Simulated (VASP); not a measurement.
Here is a VASP 6.6.1 calculation.

File POSCAR:

```
LiMg2
1.0
    7.5185805693      0.0000000000      0.0000000000
    0.0000000000      3.0303014065      0.0000000000
    0.0000000000      0.0000000000      3.0303014065
Li Mg
1 2
Direct
    0.0000000000      0.0000000000      0.0000000000
    0.2998228347      0.5000000000      0.5000000000
    0.7001771653      0.5000000000      0.5000000000
```

Contents of INCAR.step1:

```
SYSTEM = LiMg2
PREC     = Accurate       ! precision mode
ENCUT    = 520            ! plane-wave cutoff, eV
ISMEAR   = 0              ! smearing method
SIGMA    = 0.1            ! smearing width, eV
LREAL    = .FALSE.        ! projectors in reciprocal space
LASPH    = .TRUE.         ! aspherical terms in the spheres
NELM     = 100            ! most SCF steps
NBANDS   = 10             ! bands
GGA      = PE             ! functional
ALGO     = Normal         ! electronic algorithm
EDIFF    = 1E-4           ! SCF threshold, eV
LWAVE    = .TRUE.         ! write WAVECAR
LCHARG   = .FALSE.        ! write CHGCAR
```

File INCAR.step2:

```
SYSTEM = LiMg2
PREC     = Accurate       ! precision mode
ENCUT    = 520            ! plane-wave cutoff, eV
EDIFF    = 1E-7           ! SCF threshold, eV
ISMEAR   = 0              ! smearing method
SIGMA    = 0.1            ! smearing width, eV
LREAL    = .FALSE.        ! projectors in reciprocal space
LASPH    = .TRUE.         ! aspherical terms in the spheres
NELM     = 100            ! most SCF steps
ALGO     = Normal         ! electronic algorithm
ISIF     = 2              ! what is computed and relaxed
LWAVE    = .FALSE.        ! write WAVECAR
LCHARG   = .FALSE.        ! write CHGCAR
METAGGA  = R2SCAN         ! meta-GGA
LMIXTAU  = .TRUE.       
NBANDS   = 10             ! bands
ISTART   = 1
```

The input KPOINTS:

```
Automatic mesh
0
G
  6 12 12
  0 0 0
```

Potentials or basis: VASP PAW PBE potentials, release 64 (Li_sv, Mg).

Command:

```sh
$ cat potpaw_PBE.64/Li_sv/POTCAR potpaw_PBE.64/Mg/POTCAR > POTCAR
$ cp INCAR.step1 INCAR
$ mpirun -np 1 vasp_std > vasp.out
$ cp INCAR.step2 INCAR
$ mpirun -np 1 vasp_std > vasp.out
```

Q: Predict the largest force.

A: 0.018 eV/Å.

Forces on the atoms (eV/Å):
```
Li   0.000  0.000  0.000
Mg  -0.018  0.000  0.000
Mg   0.018  0.000  0.000
```

Caveat: the PAW data sets were made with another functional, which shifts forces and pressure a little.

The r2SCAN single point behind this (3 atoms in its input) took 7.6 min of wall time on one MPI rank of virtual AMD Turin. The host was shared with other jobs.
